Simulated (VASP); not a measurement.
# Sr2Mg (P6_3/mmc) in VASP: notebook, part 3 of 3

VASP 6.6.1. Earlier steps stand in the parts before.

### Step 6. Single point, r2SCAN

This run uses another cell than the first one, of 48.63 Å³/atom.

The input, POSCAR:

```
Sr2Mg
1.0
    4.3521141817      0.0000000000      0.0000000000
   -2.1760570908      3.7690413856      0.0000000000
    0.0000000000      0.0000000000     17.7889693359
Sr Mg
4 2
Direct
    0.6666666667      0.3333333333      0.4000390000
    0.6666666667      0.3333333333      0.0999610000
    0.3333333333      0.6666666667      0.9000390000
    0.3333333333      0.6666666667      0.5999610000
    0.3333333333      0.6666666667      0.2500000000
    0.6666666667      0.3333333333      0.7500000000
```

The input, INCAR.step1:

```
SYSTEM = Sr2Mg
PREC = Accurate ; ENCUT = 520
ISMEAR = -1 ; SIGMA = 0.15
LREAL = .False. ; LASPH = .True.
NELM = 60 ; NBANDS = 31
GGA = PE ; ALGO = Normal
EDIFF = 1E-4 ; LWAVE = .True.
LCHARG = .False.
```

The input, INCAR.step2:

```
SYSTEM = Sr2Mg
PREC = Accurate ; ENCUT = 520
EDIFF = 1E-6 ; ISMEAR = -1
SIGMA = 0.15 ; LREAL = .False.
LASPH = .True. ; NELM = 60
ALGO = Normal ; ISIF = 2
LWAVE = .False. ; LCHARG = .True.
METAGGA = R2SCAN ; LMIXTAU = .True.
LELF = .True. ; LVHAR = .True.
NBANDS = 31 ; ISTART = 1
```

The input, KPOINTS:

```
regular mesh
0
Gamma
  6 6 2
  0 0 0
```

Potentials or basis: VASP PAW PBE potentials, release 64 (Sr_sv, Mg).

Run with:

```sh
$ cat potpaw_PBE.64/Sr_sv/POTCAR potpaw_PBE.64/Mg/POTCAR > POTCAR
$ cp INCAR.step1 INCAR
$ mpirun -np 1 vasp_std > vasp.out
$ cp INCAR.step2 INCAR
$ mpirun -np 1 vasp_std > vasp.out
```

OUTCAR:

```text
SYSTEM = Sr2Mg
   PREC = Accurate
   ENCUT = 520
   EDIFF = 1E-6
   ISMEAR = -1
   LREAL = .False.
   LASPH = .True.
   NELM = 60
   ISIF = 2
   METAGGA = R2SCAN
   ISTART = 1

 ion  position               nearest neighbor table
   1  0.667  0.333  0.400-   5 3.67   5 3.67   5 3.67   4 4.35   4 4.35   4 4.35
   2  0.667  0.333  0.100-   5 3.67   5 3.67   5 3.67   3 4.35   3 4.35   3 4.35
   3  0.333  0.667  0.900-   6 3.67   6 3.67   6 3.67   2 4.35   2 4.35   2 4.35
   4  0.333  0.667  0.600-   6 3.67   6 3.67   6 3.67   1 4.35   1 4.35   1 4.35
   5  0.333  0.667  0.250-   1 3.67   2 3.67   1 3.67   2 3.67   1 3.67   2 3.67
   6  0.667  0.333  0.750-   3 3.67   4 3.67   3 3.67   4 3.67   3 3.67   4 3.67

  LATTYP: Found a hexagonal cell.
 ALAT       =     4.3521141817
 C/A-ratio  =     4.0874316696

  Lattice vectors:

 A1 = (   4.3521141817,   0.0000000000,   0.0000000000)
 A2 = (  -2.1760570908,   3.7690413856,   0.0000000000)
 A3 = (   0.0000000000,   0.0000000000,  17.7889693359)

Analysis of symmetry for initial positions (statically):
=====================================================================
 Subroutine PRICEL returns:
 Original cell was already a primitive cell.

 Routine SETGRP: Setting up the symmetry group for a
 hexagonal supercell.

 Subroutine GETGRP returns: Found 24 space group operations
 (whereof 12 operations were pure point group operations)
 out of a pool of 24 trial point group operations.

The static configuration has the point symmetry D_3d.
 The point group associated with its full space group is D_6h.

Analysis of symmetry for dynamics (positions and initial velocities):
=====================================================================
 Subroutine PRICEL returns:
 Original cell was already a primitive cell.

 Routine SETGRP: Setting up the symmetry group for a
[... 121 lines left out ...]
   IALGO  =     38    algorithm
   IMIX   =      4    mixing-type and parameters
     AMIX     =   0.40;   BMIX     =  1.00
     AMIX_MAG =   1.60;   BMIX_MAG =  1.00
  volume/ion in A,a.u.               =      48.63       328.19
  Fermi-wavevector in a.u.,A,eV,Ry     =   0.871362  1.646635 10.330509  0.759271
  Thomas-Fermi vector in A             =   1.990458
   LORBIT       =      0    0 simple, 1 ext, 2 COOP (PROOUT), +10 PAW based schemes
   METAGGA = R2SCAN    functional components
   LHFCALC =     F    Hartree Fock is set to
   AEXX    =    0.0000 exact exchange contribution
   IVDW    =     0    specifies the selected vdW correction
   LEPSILON=     F    determine dielectric tensor
   LRPA    =     F    only Hartree local field effects (RPA)
 non-spin polarized calculation
  energy-cutoff  :      520.00
  volume of cell :      291.80
 maximum number of plane-waves:      7884
   NGX = 17   NGY = 17   NGZ = 67

 number of electron      43.9999999 magnetization

 Free energy of the ion-electron system (eV)
  ---------------------------------------------------
  ext. energy  EPLUGINS =         0.00000000
  ---------------------------------------------------
  free energy    TOTEN  =       -68.23158726 eV

  energy without entropy =      -67.79523127  energy(sigma->0) =      -68.01340926

 E-fermi :   1.2841     XC(G=0):  -7.7253

 val. band max:        1.2500336406   @ k =   0.3333   0.1667   0.0000
 cond. band min:       1.3214563451   @ k =   0.5000  -0.0000   0.5000
 fundamental gap:      0.0714227045
 Fermi energy:         1.2840784020

 k-point     1 :       0.0000    0.0000    0.0000
  band No.  band energies     occupation
      1     -36.6351      2.00000
      2     -36.6349      2.00000
      3     -36.6293      2.00000
      4     -36.6292      2.00000
      5     -18.0513      2.00000
      6     -18.0447      2.00000
[... 465 lines left out ...]
     30       2.5897      0.00033
     31       2.7992      0.00008

------------------------ aborting loop because EDIFF is reached ----------------------------------------

  FORCE on cell =-STRESS in cart. coord.  units (eV):
  Direction    XX          YY          ZZ          XY          YZ          ZX
  --------------------------------------------------------------------------------------
  -------------------------------------------------------------------------------------
  Total       -1.3085758     -1.3085758     -0.7488170     -0.0000000      0.0000000     -0.0000000
  in kB       -7.1850122     -7.1850120     -4.1115380     -0.0000000      0.0000000     -0.0000000
  external PRESSURE =      -6.1605207 kB  Pullay stress =       0.0000000 kB

 VOLUME and BASIS-vectors are now :
 -----------------------------------------------------------------------------
  energy-cutoff  :      520.00
  volume of cell :      291.80
      direct lattice vectors                 reciprocal lattice vectors
     4.352114182  0.000000000  0.000000000     0.229773383  0.132659727  0.000000000
    -2.176057091  3.769041386  0.000000000     0.000000000  0.265319453  0.000000000
     0.000000000  0.000000000 17.788969336     0.000000000  0.000000000  0.056214611

 POSITION                                       TOTAL-FORCE (eV/Angst)
 -----------------------------------------------------------------------------------
      2.17606      1.25635      7.11628         0.000000     -0.000000     -0.065631
      2.17606      1.25635      1.77820         0.000000     -0.000000      0.065631
     -0.00000      2.51269     16.01077        -0.000000      0.000000     -0.065631
     -0.00000      2.51269     10.67269        -0.000000      0.000000      0.065631
     -0.00000      2.51269      4.44724        -0.000000     -0.000000      0.000000
      2.17606      1.25635     13.34173         0.000000      0.000000      0.000000
 -----------------------------------------------------------------------------------
    total drift:                               -0.000000      0.000000     -0.000000

  FREE ENERGIE OF THE ION-ELECTRON SYSTEM (eV)
  ---------------------------------------------------
  free  energy   TOTEN  =       -68.2315872555 eV

  energy  without entropy=      -67.7952312735  energy(sigma->0) =      -68.01340926
```

OUTCAR.step1:

```text
SYSTEM = Sr2Mg
   PREC = Accurate
   ENCUT = 520
   ISMEAR = -1
   LREAL = .False.
   LASPH = .True.
[... 701 lines left out ...]
     -0.00000      2.51269     10.67269         0.000000     -0.000000      0.044670
     -0.00000      2.51269      4.44724        -0.000000      0.000000      0.000000
      2.17606      1.25635     13.34173         0.000000     -0.000000      0.000000
 -----------------------------------------------------------------------------------
    total drift:                               -0.000000      0.000000     -0.000000

  FREE ENERGIE OF THE ION-ELECTRON SYSTEM (eV)
  ---------------------------------------------------
  free  energy   TOTEN  =        -9.2543325638 eV

  energy  without entropy=       -8.7994243408  energy(sigma->0) =       -9.02687845
```

It took 13 min on 1 thread of Oxide Virtual Turin-like, shared host; peak memory 0.43 GiB.

Results:

* Free energy: -68.2316 eV
* Pressure: -0.6 GPa
* Largest force: 0.066 eV/Å
* Band gap on the k mesh: zero (bands 22 and 23 overlap by 0.47 eV)

Forces on the atoms (eV/Å):
```
Sr   0.000  0.000 -0.066
Sr   0.000  0.000  0.066
Sr   0.000  0.000 -0.066
Sr   0.000  0.000  0.066
Mg   0.000  0.000  0.000
Mg   0.000  0.000  0.000
```

Stress tensor (GPa, compression positive):
```
-0.72  0.00  0.00
 0.00 -0.72  0.00
 0.00  0.00 -0.41
```

Levels at points of the mesh, in eV from the Fermi level:
```csv
k point,band 19,band 20,band 21,band 22,band 23,band 24,band 25,band 26
"(0.00, 0.00, 0.00)",-3.20,-1.99,-1.93,-0.27,0.49,1.76,2.18,2.55
"(0.50, 0.00, 0.00)",-1.30,-1.17,-0.67,-0.38,0.05,0.08,0.50,0.65
"(0.00, 0.00, 0.50)",-2.79,-2.79,-0.99,-0.99,1.12,1.12,2.61,2.61
"(0.50, 0.00, 0.50)",-1.25,-1.25,-0.50,-0.50,0.04,0.04,0.60,0.60
```

Caveat: the PAW data sets were made with another functional, which shifts forces and pressure a little.

### Step 7. Summary

| cell | gap on the mesh (eV) | pressure (GPa) | largest force (eV/Å) |
| --- | --- | --- | --- |
| a = 4.183, b = 4.183, c = 17.097 Å, angles 90.0, 90.0, 120.0°, 6 atoms | none | 1.2 | 0.02 |
| a = 4.227, b = 4.227, c = 17.276 Å, angles 90.0, 90.0, 120.0°, 6 atoms | none | 0.7 | 0.01 |
| a = 4.269, b = 4.269, c = 17.450 Å, angles 90.0, 90.0, 120.0°, 6 atoms | none | 0.2 | 0.03 |
| a = 4.311, b = 4.311, c = 17.621 Å, angles 90.0, 90.0, 120.0°, 6 atoms | none | -0.2 | 0.05 |
| a = 4.352, b = 4.352, c = 17.789 Å, angles 90.0, 90.0, 120.0°, 6 atoms | none | -0.6 | 0.07 |

Alike in all rows: task single point; level r2SCAN; potentials or basis VASP PAW PBE potentials, release 64 (Sr_sv, Mg); no spin polarisation; k mesh 6 × 6 × 2; cutoff (eV) 520; smearing fermi-dirac 0.15 eV.

Caveats: the PAW data sets were made with another functional, which shifts forces and pressure a little.

Absolute energies hang on the potentials; compare differences alone.

The gap in the log of VASP goes by the Fermi energy; the results here count the filled bands.